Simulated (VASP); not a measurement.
# Si31O (a cell with a defect) in VASP: electric field gradients with HSE06

Aim: the electric field gradients of Si31O (a cell with a defect) with HSE06.

Program: VASP 6.6.1. These are calculated values, not measurements. Logs are shortened: lines on timing, memory, paths and dates and some standing lists are left out, and cuts for length are marked.

## (1) The cell of the first run

The cell holds a defect, 32 atoms: a = 9.474 Å, b = 9.474 Å, c = 9.474 Å, α = 109.47°, β = 109.47°, γ = 109.47°.

## (2) Electric field gradients, HSE06, collinear spin

Contents of POSCAR:

```
Si31O
1.0
   -5.4697269702      5.4697269702      5.4697269702
    5.4697269702     -5.4697269702      5.4697269702
    5.4697269702      5.4697269702     -5.4697269702
Si O
31 1
Direct
   -0.0072482690     -0.0054800447      0.2429899853
    0.0031947026      0.2548613245      0.0025181335
   -0.0028489069      0.5052744296      0.7482326052
    0.0094697233      0.7499519731      0.4994009090
    0.2532939278      0.0051564723      0.0027367030
    0.2491627382      0.2509163409      0.7556855893
    0.2569985273      0.4730632796      0.4994363969
    0.2548110837      0.7505379681      0.2507362546
    0.5034700562     -0.0009391872      0.7481518095
    0.4713041969      0.2597798384      0.4995041525
    0.5099787862      0.5116302549      0.2611156866
    0.5000099554      0.7515849775     -0.0037154859
    0.7480580708      0.0113023200      0.4993964133
    0.7484817568      0.2564807875      0.2506248456
    0.7497949425      0.5017576525     -0.0039203627
    0.7483948827      0.7500489825      0.7375582908
    0.0003380176      0.0022454349      0.4993629730
   -0.0049559364      0.2468353239      0.2476164009
    0.0020338431      0.5039034992     -0.0004743831
    0.0028783530      0.7579111768      0.7503741040
    0.2452773184     -0.0028153296      0.2478748858
    0.2580542360      0.2598834384      0.0116212377
    0.2465768266      0.4985199511      0.7510499494
    0.2621863472      0.7365868657      0.4993640631
    0.5020991066      0.0037238797     -0.0006119588
    0.4967302077      0.2484079375      0.7508363935
    0.5051116788      0.7535353789      0.2486976715
    0.7559044473      0.0044259939      0.7501991769
    0.7345796402      0.2639449088      0.4993256625
    0.7518089186      0.5068886294      0.2485095338
    0.7457505781      0.7475553463     -0.0130180890
    0.4010223698      0.4034075460      0.5003394178
```

Contents of INCAR.step1:

```
SYSTEM = Si31O
PREC = Accurate
ENCUT = 520
ISMEAR = -1
SIGMA = 0.01
LREAL = .FALSE.
LASPH = .TRUE.
NELM = 200
ALGO = Normal
ISIF = 2
LWAVE = .TRUE.
LCHARG = .FALSE.
ISPIN = 2
MAGMOM = 0.02 0.01 0 0 0.01 0.02 0 0 0 0 0.16 0.01 0 0 0.01 0.16 0.02 0 0.01 0 0 0.02 0 0 0.01 0 0 0 0 0 0.02 0
LORBIT = 11
NUPDOWN = 1.0
GGA = PE
EDIFF = 1E-5
NELECT = 131.0
NBANDS = 91
GGA_COMPAT = .FALSE.
```

Contents of INCAR.step2:

```
SYSTEM = Si31O
PREC = Accurate
ENCUT = 520
EDIFF = 1E-8
ISMEAR = -1
SIGMA = 0.01
LREAL = .FALSE.
LASPH = .TRUE.
NELM = 200
ALGO = Normal
ISIF = 2
LWAVE = .FALSE.
LCHARG = .FALSE.
ISPIN = 2
MAGMOM = 0.02 0.01 0 0 0.01 0.02 0 0 0 0 0.16 0.01 0 0 0.01 0.16 0.02 0 0.01 0 0 0.02 0 0 0.01 0 0 0 0 0 0.02 0
LORBIT = 11
NUPDOWN = 1.0
GGA = PE
LHFCALC = .TRUE.
HFSCREEN = 0.2079
PRECFOCK = Fast
LEFG = .TRUE.
ISTART = 1
NELECT = 131.0
NBANDS = 91
GGA_COMPAT = .FALSE.
```

Contents of KPOINTS:

```
Automatic mesh
0
Gamma
  1 1 1
  0.25 0.25 0.25
```

Potentials or basis: VASP PAW PBE potentials, release 64 (Si, O).

The run is started by

```bash
cat potpaw_PBE.64/Si/POTCAR potpaw_PBE.64/O/POTCAR > POTCAR
cp INCAR.step1 INCAR
mpirun -np 1 vasp_std > vasp.out
cp INCAR.step2 INCAR
mpirun -np 1 vasp_std > vasp.out
```

OUTCAR:

```text
SYSTEM = Si31O
   PREC = Accurate
   ENCUT = 520
   EDIFF = 1E-8
   ISMEAR = -1
   LREAL = .FALSE.
   LASPH = .TRUE.
   NELM = 200
   ISIF = 2
   ISPIN = 2
   LORBIT = 11
   NUPDOWN = 1.0
   GGA = PE
   LHFCALC = .TRUE.
   HFSCREEN = 0.2079
   PRECFOCK = Fast
   ISTART = 1
   NELECT = 131.0

 ion  position               nearest neighbor table
   1  0.993  0.995  0.243-  18 2.37  21 2.37  31 2.37  17 2.38
   2  0.003  0.255  0.003-  28 2.37  22 2.37  19 2.37  18 2.37
   3  0.997  0.505  0.748-  20 2.37  19 2.37  23 2.38  29 2.38
   4  0.009  0.750  0.499-  20 2.38  30 2.38  17 2.42  24 2.44
   5  0.253  0.005  0.003-  20 2.37  22 2.37  25 2.37  21 2.37
   6  0.249  0.251  0.756-  23 2.37  26 2.37  22 2.37  17 2.38
   7  0.257  0.473  0.499-  32 1.70  23 2.35  18 2.35  24 2.48
   8  0.255  0.751  0.251-  27 2.37  19 2.37  21 2.38  24 2.38
   9  0.503  0.999  0.748-  28 2.37  25 2.37  26 2.38  24 2.38
  10  0.471  0.260  0.500-  32 1.70  26 2.35  21 2.36  29 2.48
  11  0.510  0.512  0.261-  30 2.35  27 2.35  22 2.38
  12  0.500  0.752  0.996-  27 2.37  31 2.37  25 2.37  23 2.38
  13  0.748  0.011  0.499-  27 2.38  28 2.38  17 2.42  29 2.44
  14  0.748  0.256  0.251-  30 2.37  25 2.37  18 2.38  29 2.38
  15  0.750  0.502  0.996-  30 2.37  31 2.37  19 2.37  26 2.37
  16  0.748  0.750  0.738-  20 2.35  28 2.35  31 2.38
  17  0.000  0.002  0.499-   1 2.38   6 2.38  13 2.42   4 2.42
  18  0.995  0.247  0.248-   7 2.35   1 2.37   2 2.37  14 2.38
  19  0.002  0.504  1.000-   3 2.37   8 2.37  15 2.37   2 2.37
  20  0.003  0.758  0.750-  16 2.35   5 2.37   3 2.37   4 2.38
  21  0.245  0.997  0.248-  10 2.36   1 2.37   5 2.37   8 2.38
  22  0.258  0.260  0.012-   6 2.37   2 2.37   5 2.37  11 2.38
  23  0.247  0.499  0.751-   7 2.35   6 2.37  12 2.38   3 2.38
  24  0.262  0.737  0.499-   8 2.38   9 2.38   4 2.44   7 2.48
  25  0.502  0.004  0.999-  14 2.37   9 2.37   5 2.37  12 2.37
  26  0.497  0.248  0.751-  10 2.35   6 2.37  15 2.37   9 2.38
  27  0.505  0.754  0.249-  11 2.35   8 2.37  12 2.37  13 2.38
  28  0.756  0.004  0.750-  16 2.35   9 2.37   2 2.37  13 2.38
  29  0.735  0.264  0.499-  14 2.38   3 2.38  13 2.44  10 2.48
  30  0.752  0.507  0.249-  11 2.35  14 2.37  15 2.37   4 2.38
  31  0.746  0.748  0.987-   1 2.37  15 2.37  12 2.37  16 2.38
  32  0.401  0.403  0.500-   7 1.70  10 1.70

  LATTYP: Found a body centered cubic cell.
 ALAT       =    10.9394539404

  Lattice vectors:

 A1 = (  -5.4697269702,   5.4697269702,   5.4697269702)
 A2 = (   5.4697269702,  -5.4697269702,   5.4697269702)
 A3 = (   5.4697269702,   5.4697269702,  -5.4697269702)

Analysis of symmetry for initial positions (statically):
=====================================================================
 Subroutine PRICEL returns:
 Original cell was already a primitive cell.

 Routine SETGRP: Setting up the symmetry group for a
 body centered cubic supercell.

 Subroutine GETGRP returns: Found  1 space group operations
 (whereof  1 operations were pure point group operations)
 out of a pool of 48 trial point group operations.

The static configuration has the point symmetry C_1 .

Analysis of symmetry for dynamics (positions and initial velocities):
=====================================================================
 Subroutine PRICEL returns:
 Original cell was already a primitive cell.

 Routine SETGRP: Setting up the symmetry group for a
 body centered cubic supercell.

 Subroutine GETGRP returns: Found  1 space group operations
 (whereof  1 operations were pure point group operations)
 out of a pool of 48 trial point group operations.

The dynamic configuration has the point symmetry C_1 .

Analysis of structural, dynamic, and magnetic symmetry:
=====================================================================
 Subroutine PRICEL returns:
 Original cell was already a primitive cell.

 Routine SETGRP: Setting up the symmetry group for a
 body centered cubic supercell.

 Subroutine GETGRP returns: Found  1 space group operations
 (whereof  1 operations were pure point group operations)
 out of a pool of 48 trial point group operations.

The overall configuration has the point symmetry C_1 .

 Subroutine INISYM returns: Found  1 space group operations
[... 186 lines left out ...]

  energy without entropy =     -194.25310511  energy(sigma->0) =     -194.25310511

 E-fermi :   5.1892     XC(G=0):  -7.7581

 val. band max:        5.5848698612   @ k =   0.2500   0.2500   0.2500
 cond. band min:       6.5278446971   @ k =   0.2500   0.2500   0.2500
 fundamental gap:      0.9429748360
 Fermi energy:         5.8821056566

 spin component 1

 k-point     1 :       0.2500    0.2500    0.2500
  band No.  band energies     occupation
      1     -17.3330      1.00000
      2      -7.2715      1.00000
      3      -7.2054      1.00000
      4      -7.1399      1.00000
      5      -6.7491      1.00000
      6      -6.1259      1.00000
[... 69 lines left out ...]
     76       7.4580      0.00000
     77       7.4925      0.00000
 Fermi energy:         5.1891769424

 spin component 2

 k-point     1 :       0.2500    0.2500    0.2500
  band No.  band energies     occupation
      1     -17.3249      1.00000
      2      -7.2646      1.00000
      3      -7.1671      1.00000
      4      -7.1096      1.00000
      5      -6.7105      1.00000
      6      -6.1237      1.00000
[... 69 lines left out ...]
     76       7.4838      0.00000
     77       7.5158      0.00000
 [bands above 77 left out]

------------------------ aborting loop because EDIFF is reached ----------------------------------------

  FORCE on cell =-STRESS in cart. coord.  units (eV):
  Direction    XX          YY          ZZ          XY          YZ          ZX
  --------------------------------------------------------------------------------------
  -------------------------------------------------------------------------------------
  Total       -6.0938870     -6.0937573      4.3306357      6.3928476     -0.0000652     -0.1145770
  in kB      -14.9158513    -14.9155337     10.5999861     15.6476094     -0.0001595     -0.2804471
  external PRESSURE =      -6.4104663 kB  Pullay stress =       0.0000000 kB

 VOLUME and BASIS-vectors are now :
 -----------------------------------------------------------------------------
  energy-cutoff  :      520.00
  volume of cell :      654.57
      direct lattice vectors                 reciprocal lattice vectors
    -5.469726970  5.469726970  5.469726970     0.000000000  0.091412241  0.091412241
     5.469726970 -5.469726970  5.469726970     0.091412241  0.000000000  0.091412241
     5.469726970  5.469726970 -5.469726970     0.091412241  0.091412241  0.000000000

 POSITION                                       TOTAL-FORCE (eV/Angst)
 -----------------------------------------------------------------------------------
      1.33876      1.31942      9.54074        -0.000458     -0.003316     -0.002182
      1.39032     -1.36277      1.39772        -0.006440     -0.015864     -0.000433
      1.40220      6.78306      4.12523         0.008012     -0.013910      0.009955
      6.78182     -1.31865      1.42224         0.015741     -0.017270     -0.047750
     -1.34228      1.37221      1.39868        -0.020333     -0.016670     -0.002346
      4.14299      4.12380     -1.39810         0.001016     -0.001926     -0.006256
[... 24 lines left out ...]
      5.40839      5.38865      2.76945         0.001216      0.004573      0.010229
      2.74977      2.72367      1.66329        -0.022593      0.004699     -0.254697
 -----------------------------------------------------------------------------------
    total drift:                               -0.000049      0.000058     -0.000001

  FREE ENERGIE OF THE ION-ELECTRON SYSTEM (eV)
  ---------------------------------------------------
  free  energy   TOTEN  =      -194.2531051115 eV

  energy  without entropy=     -194.2531051115  energy(sigma->0) =     -194.25310511

 Electric field gradients (V/A^2)
---------------------------------------------------------------------
 ion       V_xx      V_yy      V_zz      V_xy      V_xz      V_yz
---------------------------------------------------------------------
   1       1.483     1.465    -2.948     2.727    -2.577    -2.627
   2       2.167    -4.519     2.353     0.769     2.594    -2.750
   3       2.725    -4.000     1.275     0.194    -5.565     3.661
   4       1.116     1.131    -2.247   -11.638    -1.041     1.069
   5      -4.511     2.161     2.350     0.822    -2.618     2.622
   6       1.464     1.478    -2.942     2.789     2.637     2.595
[... 24 lines left out ...]
  31       2.472     2.485    -4.956     2.090     3.432     3.428
  32      25.298    25.390   -50.688   -93.019     0.177     0.403
---------------------------------------------------------------------

 Electric field gradients after diagonalization (V/A^2)
 (convention: |V_zz| > |V_xx| > |V_yy|)
----------------------------------------------------------------------
 ion       V_xx      V_yy      V_zz     asymmetry (V_yy - V_xx)/ V_zz
----------------------------------------------------------------------
   1      -4.504    -1.252     5.756       0.565
   2       5.100     0.720    -5.821       0.752
   3      -6.886    -1.179     8.066       0.708
   4     -10.515    -2.394    12.908       0.629
   5       5.082     0.670    -5.751       0.767
   6      -4.504    -1.318     5.822       0.547
[... 24 lines left out ...]
  31       6.604     0.388    -6.992       0.889
  32     -67.685   -50.678   118.363       0.144
----------------------------------------------------------------------

           NMR quadrupolar parameters

 Cq : quadrupolar parameter    Cq=e*Q*V_zz/h
 eta: asymmetry parameters     (V_yy - V_xx)/ V_zz
 Q  : nuclear electric quadrupole moment in mb (millibarn)
----------------------------------------------------------------------
 ion       Cq(MHz)       eta       Q (mb)
----------------------------------------------------------------------
   1       0.014       0.565       1.000
   2      -0.014       0.752       1.000
   3       0.020       0.708       1.000
   4       0.031       0.629       1.000
   5      -0.014       0.767       1.000
   6       0.014       0.547       1.000
[... 24 lines left out ...]
  31      -0.017       0.889       1.000
  32       0.286       0.144       1.000
----------------------------------------------------------------------

 total charge

# of ion       s       p       d       tot
------------------------------------------
    1        0.755   0.960   0.000   1.715
    2        0.755   0.959   0.000   1.714
    3        0.753   0.959   0.000   1.712
    4        0.755   0.933   0.000   1.688
    5        0.755   0.959   0.000   1.714
    6        0.755   0.960   0.000   1.715
[... 24 lines left out ...]
   31        0.753   0.953   0.000   1.706
   32        1.569   3.593   0.000   5.162
--------------------------------------------------
tot         24.970  32.946   0.000  57.916

 magnetization (x)

# of ion       s       p       d       tot
------------------------------------------
    1        0.002   0.011   0.000   0.013
    2        0.002   0.007   0.000   0.009
    3        0.001   0.001   0.000   0.002
    4       -0.001  -0.000   0.000  -0.001
    5        0.002   0.007   0.000   0.009
    6        0.002   0.011   0.000   0.013
[... 24 lines left out ...]
   31        0.001   0.011   0.000   0.012
   32       -0.002   0.007   0.000   0.005
--------------------------------------------------
tot          0.088   0.323   0.000   0.411
```

Wall time 43 min (1 thread of Intel Xeon 8259CL, shared host); peak memory 1.2 GiB.

Results:

```
Free energy                                           : -194.2531 eV
Largest force                                         : 0.373 eV/Å
Net moment                                            : 1.00 μB per cell
Site moments                                          : Si +0.01, +0.00, -0.00, +0.15 (each value once); O +0.01 μB
Largest electric field gradient by atom               : Si +5.8, -5.8, +8.1, +12.9, +40.2, +8.2, +40.1, +13.4, +13.0, +13.5, +10.4, -6.7, -8.8, -8.1, -7.0, -6.8, +14.7, -8.3, -8.2 (each value once); O +118.4 V/Å²
Valence electrons inside the program's atomic spheres : Si 1.72, 1.71, 1.69, 1.62, 1.61, 1.73, 1.68 (each value once); O 5.16
```

Forces in eV/Å, atoms in the order of the input:
```
Si   0.000 -0.003 -0.002
Si  -0.006 -0.016  0.000
Si   0.008 -0.014  0.010
Si   0.016 -0.017 -0.048
Si  -0.020 -0.017 -0.002
Si   0.001 -0.002 -0.006
Si  -0.261  0.265  0.014
Si  -0.017  0.014  0.004
Si  -0.019  0.014  0.005
Si   0.256 -0.260 -0.009
Si  -0.026 -0.030  0.054
Si   0.013  0.005  0.000
Si  -0.017  0.017 -0.051
Si   0.011 -0.012  0.012
Si   0.013  0.020 -0.004
Si   0.037  0.032  0.054
Si  -0.003  0.004  0.019
Si  -0.010  0.027  0.001
Si  -0.001 -0.003 -0.005
Si   0.000  0.020  0.005
Si   0.035 -0.014  0.008
Si  -0.008 -0.001  0.014
Si  -0.019  0.016  0.003
Si   0.036 -0.032  0.059
Si   0.007 -0.002 -0.009
Si   0.026 -0.029  0.012
Si  -0.007 -0.024  0.013
Si   0.018  0.004  0.011
Si  -0.022  0.032  0.073
Si  -0.022 -0.004  0.009
Si   0.001  0.005  0.010
O   -0.023  0.005 -0.255
```

Electric field gradients, principal values (V/Å²):
```csv
atom,least,middle,greatest (by size)
1 Si,-1.252,-4.504,5.756
2 Si,0.720,5.100,-5.821
3 Si,-1.179,-6.886,8.066
4 Si,-2.394,-10.515,12.908
5 Si,0.670,5.082,-5.751
6 Si,-1.318,-4.504,5.822
7 Si,-6.079,-34.155,40.234
8 Si,-1.268,-6.965,8.232
9 Si,-1.235,-6.910,8.145
10 Si,-6.253,-33.849,40.101
11 Si,-3.288,-10.067,13.355
12 Si,0.720,5.097,-5.817
13 Si,-2.443,-10.575,13.018
14 Si,-1.257,-6.922,8.179
15 Si,0.690,5.078,-5.768
16 Si,-3.203,-10.325,13.528
17 Si,-4.157,-6.280,10.437
18 Si,2.005,4.703,-6.708
19 Si,1.741,7.031,-8.772
20 Si,2.947,5.183,-8.129
21 Si,2.027,4.718,-6.745
22 Si,0.393,6.576,-6.969
23 Si,2.072,4.765,-6.838
24 Si,-7.181,-7.519,14.700
25 Si,1.747,7.018,-8.764
26 Si,2.110,4.736,-6.846
27 Si,2.826,5.452,-8.279
28 Si,2.828,5.368,-8.196
29 Si,-7.150,-7.573,14.723
30 Si,2.933,5.245,-8.177
31 Si,0.388,6.604,-6.992
32 O,-50.678,-67.685,118.363
```

Caveat: the k points lie up to 0.81 Å⁻¹ apart, too coarse for converged energies, forces and pressures; the cell carries a net charge on a neutralising background, which shifts energy and pressure; the cell is charged against a uniform background, so pressure and absolute levels hang on convention; without QUAD_EFG the Cq values of the log hold for a quadrupole moment of 1 mb, not for the nuclei; the PAW data sets were made with another functional, which shifts forces and pressure a little; the total moment is fixed, so each spin has its own Fermi level and the state may be an excited one.
